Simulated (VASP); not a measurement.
# Ir3Rh (Pm-3m) in VASP: further runs

Runs on Ir3Rh. Level: PBEsol. Tasks: single point.

Everything below comes from runs of VASP 6.6.1. Logs are shortened: lines on timing, memory, paths and dates and some standing lists are left out, and cuts for length are marked.

### 1 The cell of the first run

Symmetry: Pm-3m, No. 221, cubic system. Conventional cell: a = 3.840 Å, b = 3.840 Å, c = 3.840 Å, α = 90.00°, β = 90.00°, γ = 90.00°. Ir (site symmetry 4/mmm) has 8 Ir at 2.72 Å and 4 Rh at 2.72 Å within 3.6 Å. Within 3.6 Å of Rh (site symmetry m-3m) lie 12 Ir at 2.72 Å.

### 2 Single point, PBEsol

INCAR reads:

```
SYSTEM = Ir3Rh
PREC     = Accurate       ! precision mode
ENCUT    = 520            ! plane-wave cutoff, eV
EDIFF    = 1E-7           ! SCF threshold, eV
ISMEAR   = -1             ! smearing method
SIGMA    = 0.05           ! smearing width, eV
LREAL    = .FALSE.        ! projectors in reciprocal space
LASPH    = .TRUE.         ! aspherical terms in the spheres
NELM     = 100            ! most SCF steps
ALGO     = Normal         ! electronic algorithm
ISIF     = 2              ! what is computed and relaxed
LWAVE    = .FALSE.        ! write WAVECAR
LCHARG   = .FALSE.        ! write CHGCAR
GGA      = PS             ! functional
NBANDS   = 29             ! bands
```

KPOINTS reads:

```
Automatic mesh
0
G
  7 7 7
  0 0 0
```

POSCAR reads:

```
Ir3Rh
1.0
    3.8403358500      0.0000000000      0.0000000000
    0.0000000000      3.8403358500      0.0000000000
    0.0000000000      0.0000000000      3.8403358500
Ir Rh
3 1
Direct
    0.5000000000      0.5000000000      0.0000000000
    0.0000000000      0.5000000000      0.5000000000
    0.5000000000      0.0000000000      0.5000000000
    0.0000000000      0.0000000000      0.0000000000
```

Potentials or basis: VASP PAW PBE potentials, release 64 (Ir, Rh_pv).

The run is started by

```bash
> cat potpaw_PBE.64/Ir/POTCAR potpaw_PBE.64/Rh_pv/POTCAR > POTCAR
> mpirun -np 1 vasp_std > vasp.out
```

OUTCAR:

```text
SYSTEM = Ir3Rh
   PREC = Accurate
   ENCUT = 520
   EDIFF = 1E-7
   ISMEAR = -1
   LREAL = .FALSE.
   LASPH = .TRUE.
   NELM = 100
   ISIF = 2
   GGA = PS

 ion  position               nearest neighbor table
   1  0.500  0.500  0.000-   2 2.72   3 2.72   4 2.72   2 2.72   3 2.72   3 2.72   4 2.72   3 2.72
                             2 2.72   4 2.72   2 2.72   4 2.72
   2  0.000  0.500  0.500-   1 2.72   3 2.72   4 2.72   1 2.72   4 2.72   3 2.72   4 2.72   4 2.72
                             1 2.72   3 2.72   1 2.72   3 2.72
   3  0.500  0.000  0.500-   1 2.72   2 2.72   4 2.72   1 2.72   4 2.72   1 2.72   2 2.72   1 2.72
                             2 2.72   4 2.72   4 2.72   2 2.72
   4  0.000  0.000  0.000-   1 2.72   2 2.72   3 2.72   2 2.72   3 2.72   1 2.72   2 2.72   2 2.72
                             1 2.72   3 2.72   3 2.72   1 2.72

  LATTYP: Found a simple cubic cell.
 ALAT       =     3.8403358500

  Lattice vectors:

 A1 = (   3.8403358500,   0.0000000000,   0.0000000000)
 A2 = (   0.0000000000,   3.8403358500,   0.0000000000)
 A3 = (   0.0000000000,   0.0000000000,   3.8403358500)

Analysis of symmetry for initial positions (statically):
=====================================================================
 Subroutine PRICEL returns:
 Original cell was already a primitive cell.

 Routine SETGRP: Setting up the symmetry group for a
 simple cubic supercell.

 Subroutine GETGRP returns: Found 48 space group operations
 (whereof 48 operations were pure point group operations)
 out of a pool of 48 trial point group operations.

The static configuration has the point symmetry O_h .

Analysis of symmetry for dynamics (positions and initial velocities):
=====================================================================
 Subroutine PRICEL returns:
 Original cell was already a primitive cell.

 Routine SETGRP: Setting up the symmetry group for a
 simple cubic supercell.

 Subroutine GETGRP returns: Found 48 space group operations
 (whereof 48 operations were pure point group operations)
 out of a pool of 48 trial point group operations.

The dynamic configuration has the point symmetry O_h .

 Subroutine INISYM returns: Found 48 space group operations
 (whereof 48 operations are pure point group operations),
 and found     1 'primitive' translations

----------------------------------------------------------------------------------------

                                     Primitive cell

  volume of cell :      56.6380

  direct lattice vectors                    reciprocal lattice vectors
     3.840335850  0.000000000  0.000000000     0.260393892  0.000000000  0.000000000
     0.000000000  3.840335850  0.000000000     0.000000000  0.260393892  0.000000000
     0.000000000  0.000000000  3.840335850     0.000000000  0.000000000  0.260393892

  length of vectors
     3.840335850  3.840335850  3.840335850     0.260393892  0.260393892  0.260393892

  position of ions in fractional coordinates (direct lattice)
     0.500000000  0.500000000  0.000000000
     0.000000000  0.500000000  0.500000000
     0.500000000  0.000000000  0.500000000
     0.000000000  0.000000000  0.000000000

  ion indices of the primitive-cell ions
   primitive index   ion index
                 1           1
                 2           2
                 3           3
                 4           4

----------------------------------------------------------------------------------------

 KPOINTS: Automatic mesh

Automatic generation of k-mesh.
 Grid dimensions read from file:
 generate k-points for:    7    7    7

 Generating k-lattice:

  Cartesian coordinates                     Fractional coordinates (reciprocal lattice)
     0.037199127  0.000000000  0.000000000     0.142857143  0.000000000  0.000000000
     0.000000000  0.037199127  0.000000000     0.000000000  0.142857143  0.000000000
     0.000000000  0.000000000  0.037199127     0.000000000  0.000000000  0.142857143

  Length of vectors
     0.037199127  0.037199127  0.037199127

  Shift w.r.t. Gamma in fractional coordinates (k-lattice)
     0.000000000  0.000000000  0.000000000

 Subroutine IBZKPT returns following result:
 ===========================================

 Found     20 irreducible k-points:

 Following reciprocal coordinates:
            Coordinates               Weight
  0.000000  0.000000  0.000000      1.000000
  0.142857  0.000000  0.000000      6.000000
  0.285714  0.000000  0.000000      6.000000
  0.428571  0.000000  0.000000      6.000000
  0.142857  0.142857  0.000000     12.000000
  0.285714  0.142857  0.000000     24.000000
[... 12 lines left out ...]
  0.428571  0.428571  0.285714     24.000000
  0.428571  0.428571  0.428571      8.000000
   k-points           NKPTS =     20   k-points in BZ     NKDIM =     20   number of bands    NBANDS=     29
   number of dos      NEDOS =    301   number of ions     NIONS =      4
   total plane-waves  NPLWV =  27000
   dimension x,y,z NGX =    30 NGY =   30 NGZ =   30
   dimension x,y,z NGXF=    60 NGYF=   60 NGZF=   60
   ions per type =               3   1
   NGX,Y,Z   is equivalent  to a cutoff of  12.99, 12.99, 12.99 a.u.
   NGXF,Y,Z  is equivalent  to a cutoff of  25.97, 25.97, 25.97 a.u.
 SYSTEM =  Ir3Rh
   PREC   = accura    normal or accurate (medium, high low for compatibility)
   ISTART =      0    job   : 0-new  1-cont  2-samecut
   ICHARG =      2    charge: 1-file 2-atom 10-const
   ISPIN  =      1    spin polarized calculation?
   LNONCOLLINEAR =      F non collinear calculations
   LSORBIT =      F    spin-orbit coupling
   LASPH  =      T    aspherical Exc in radial PAW
   ENCUT  =  520.0 eV  38.22 Ry    6.18 a.u.   7.14  7.14  7.14*2*pi/ulx,y,z
   NELM   =    100;   NELMIN=  2; NELMDL= -5     # of ELM steps
   EDIFF  = 0.1E-06   stopping-criterion for ELM
   LREAL  =      F    real-space projection
   EDIFFG = 0.1E-05   stopping-criterion for IOM
   NSW    =      0    number of steps for IOM
   IBRION =     -1    ionic relax: 0-MD 1-quasi-New 2-CG
   NFREE  =      0    steps in history (QN), initial steepest desc. (CG)
   ISIF   =      2    stress and relaxation
   ISYM   =      2    0-nonsym 1-usesym 2-fastsym
   POTIM  = 0.5000    time-step for ionic-motion
   TEBEG  =    0.0;   TEEND  =   0.0 temperature during run
   PSTRESS=    0.0 pullay stress
   NELECT =      42.0000    total number of electrons
   NUPDOWN=      -1.0000    fix difference up-down
   EMIN   =  10.00;   EMAX   =-10.00  energy-range for DOS
   EFERMI =   0.00;   METHOD = LEGACY
   ISMEAR =    -1;   SIGMA  =   0.05  broadening in eV -4-tet -1-fermi 0-gaus
   EFERMI_NEDOS =   21; number of points for ismear=-14 and -15
   IALGO  =     38    algorithm
   IMIX   =      4    mixing-type and parameters
     AMIX     =   0.40;   BMIX     =  1.00
     AMIX_MAG =   1.60;   BMIX_MAG =  1.00
  volume/ion in A,a.u.               =      14.16        95.55
  Fermi-wavevector in a.u.,A,eV,Ry     =   1.481797  2.800190 29.874618  2.195722
  Thomas-Fermi vector in A             =   2.595663
   LORBIT       =      0    0 simple, 1 ext, 2 COOP (PROOUT), +10 PAW based schemes
   GGA     = PS    functional components
   LHFCALC =     F    Hartree Fock is set to
   AEXX    =    0.0000 exact exchange contribution
   IVDW    =     0    specifies the selected vdW correction
   LEPSILON=     F    determine dielectric tensor
   LRPA    =     F    only Hartree local field effects (RPA)
 non-spin polarized calculation
  energy-cutoff  :      520.00
  volume of cell :       56.64
 maximum number of plane-waves:      1539
 NGX is ok and might be reduce to    30
   NGX = 15   NGY = 15   NGZ = 15

 number of electron      42.0000011 magnetization

 Free energy of the ion-electron system (eV)
  ---------------------------------------------------
  ext. energy  EPLUGINS =         0.00000000
  ---------------------------------------------------
  free energy    TOTEN  =       -37.62510574 eV

  energy without entropy =      -37.58026094  energy(sigma->0) =      -37.60268334

 E-fermi :  10.3749     XC(G=0): -14.0862

 val. band max:       10.3551345903   @ k =   0.2857   0.0000   0.0000
 cond. band min:      10.3847057394   @ k =   0.2857   0.1429   0.0000
 fundamental gap:      0.0295711491
 Fermi energy:        10.3749359200

 k-point     1 :       0.0000    0.0000    0.0000
  band No.  band energies     occupation
      1     -36.5357      2.00000
      2     -36.5357      2.00000
      3     -36.5357      2.00000
      4       0.0321      2.00000
      5       2.9202      2.00000
      6       3.0840      2.00000
[... 21 lines left out ...]
     28      20.7247      0.00000
     29      20.7247      0.00000

 k-point     2 :       0.1429    0.0000    0.0000
  band No.  band energies     occupation
      1     -36.5378      2.00000
      2     -36.5362      2.00000
      3     -36.5362      2.00000
      4       0.3241      2.00000
      5       3.1087      2.00000
      6       3.2372      2.00000
[... 21 lines left out ...]
     28      20.1110      0.00000
     29      20.7606      0.00000

 k-point     3 :       0.2857    0.0000    0.0000
  band No.  band energies     occupation
      1     -36.5426      2.00000
      2     -36.5372      2.00000
      3     -36.5372      2.00000
      4       1.1455      2.00000
      5       3.4448      2.00000
      6       3.7352      2.00000
[... 21 lines left out ...]
     28      19.3198      0.00000
     29      20.1098      0.00000

 k-point     4 :       0.4286    0.0000    0.0000
  band No.  band energies     occupation
      1     -36.5464      2.00000
      2     -36.5380      2.00000
      3     -36.5380      2.00000
      4       2.2346      2.00000
      5       3.4509      2.00000
      6       4.3120      2.00000
[... 469 lines left out ...]
     28      17.2227      0.00000
     29      18.0290      0.00000

 k-point    19 :       0.4286    0.4286    0.2857
  band No.  band energies     occupation
      1     -36.5420      2.00000
      2     -36.5411      2.00000
      3     -36.5398      2.00000
      4       2.9806      2.00000
      5       3.2943      2.00000
      6       3.4230      2.00000
[... 21 lines left out ...]
     28      17.6885      0.00000
     29      18.5188      0.00000

 k-point    20 :       0.4286    0.4286    0.4286
  band No.  band energies     occupation
      1     -36.5408      2.00000
      2     -36.5400      2.00000
      3     -36.5400      2.00000
      4       2.7885      2.00000
      5       2.9480      2.00000
      6       2.9480      2.00000
[... 21 lines left out ...]
     28      17.5124      0.00000
     29      17.5124      0.00000

------------------------ aborting loop because EDIFF is reached ----------------------------------------

  FORCE on cell =-STRESS in cart. coord.  units (eV):
  Direction    XX          YY          ZZ          XY          YZ          ZX
  --------------------------------------------------------------------------------------
  -------------------------------------------------------------------------------------
  Total       -1.9848616     -1.9848616     -1.9848616      0.0000000      0.0000000      0.0000000
  in kB      -56.1478573    -56.1478573    -56.1478573      0.0000000      0.0000000      0.0000000
  external PRESSURE =     -56.1478573 kB  Pullay stress =       0.0000000 kB

 VOLUME and BASIS-vectors are now :
 -----------------------------------------------------------------------------
  energy-cutoff  :      520.00
  volume of cell :       56.64
      direct lattice vectors                 reciprocal lattice vectors
     3.840335850  0.000000000  0.000000000     0.260393892  0.000000000  0.000000000
     0.000000000  3.840335850  0.000000000     0.000000000  0.260393892  0.000000000
     0.000000000  0.000000000  3.840335850     0.000000000  0.000000000  0.260393892

 POSITION                                       TOTAL-FORCE (eV/Angst)
 -----------------------------------------------------------------------------------
      1.92017      1.92017      0.00000         0.000000      0.000000      0.000000
      0.00000      1.92017      1.92017         0.000000      0.000000      0.000000
      1.92017      0.00000      1.92017         0.000000      0.000000      0.000000
      0.00000      0.00000      0.00000         0.000000      0.000000      0.000000
 -----------------------------------------------------------------------------------
    total drift:                                0.000000      0.000000     -0.000000

  FREE ENERGIE OF THE ION-ELECTRON SYSTEM (eV)
  ---------------------------------------------------
  free  energy   TOTEN  =       -37.6251057352 eV

  energy  without entropy=      -37.5802609433  energy(sigma->0) =      -37.60268334
```

Run time: 14 s. Hardware: 1 thread of Intel Xeon 6975P-C (Granite Rapids), shared host; peak memory 0.18 GiB.

Results:

| Property | Result |
| --- | --- |
| Free energy | -37.6251 eV |
| Pressure | -5.6 GPa |
| Band gap on the k mesh | zero (band 21 reaches 11.52 eV, above the bottom of band 22 at 9.48 eV) |

Caveat: the PAW data sets were made with another functional, which shifts forces and pressure a little; spin-orbit coupling is left out, which moves the levels of the heavy elements.

### 3 Single point, PBEsol (volume scaled by 1.02)

INCAR reads:

```
SYSTEM = Ir3Rh
PREC     = Accurate       ! precision mode
ENCUT    = 520            ! plane-wave cutoff, eV
EDIFF    = 1E-6           ! SCF threshold, eV
ISMEAR   = -1             ! smearing method
SIGMA    = 0.05           ! smearing width, eV
LREAL    = .False.        ! projectors in reciprocal space
LASPH    = .True.         ! aspherical terms in the spheres
NELM     = 60             ! most SCF steps
ALGO     = Normal         ! electronic algorithm
ISIF     = 2              ! what is computed and relaxed
LWAVE    = .False.        ! write WAVECAR
LCHARG   = .True.         ! write CHGCAR
GGA      = PS             ! functional
LELF     = .True.         ! ELF
LVHAR    = .True.       
NBANDS   = 29             ! bands
```

KPOINTS reads:

```
Automatic mesh
0
Gamma
  7 7 7
  0 0 0
```

POSCAR reads:

```
Ir3Rh
1.0
    3.8657692789      0.0000000000      0.0000000000
    0.0000000000      3.8657692789      0.0000000000
    0.0000000000      0.0000000000      3.8657692789
Ir Rh
3 1
Direct
    0.5000000000      0.5000000000      0.0000000000
    0.0000000000      0.5000000000      0.5000000000
    0.5000000000      0.0000000000      0.5000000000
    0.0000000000      0.0000000000      0.0000000000
```

Potentials or basis: VASP PAW PBE potentials, release 64 (Ir, Rh_pv).

The run is started by

```bash
> cat potpaw_PBE.64/Ir/POTCAR potpaw_PBE.64/Rh_pv/POTCAR > POTCAR
> mpirun -np 1 vasp_std > vasp.out
```

Run time: 14 s. Hardware: 1 thread of Intel Xeon 6975P-C (Granite Rapids), shared host; peak memory 0.18 GiB.

Results (log left out):

```yaml
Free_energy: -37.5632 eV
Pressure: -12.0 GPa
Band_gap_on_the_k_mesh: zero (band 21 reaches 11.14 eV, above the bottom of band 22 at 9.17 eV)
```

Levels at points of the mesh, in eV from the Fermi level:
```csv
k point,band 18,band 19,band 20,band 21,band 22,band 23,band 24,band 25
"(0.00, 0.00, 0.00)",1.07,1.07,1.07,1.10,1.64,1.64,1.64,2.11
```

Caveat: the PAW data sets were made with another functional, which shifts forces and pressure a little; spin-orbit coupling is left out, which moves the levels of the heavy elements.
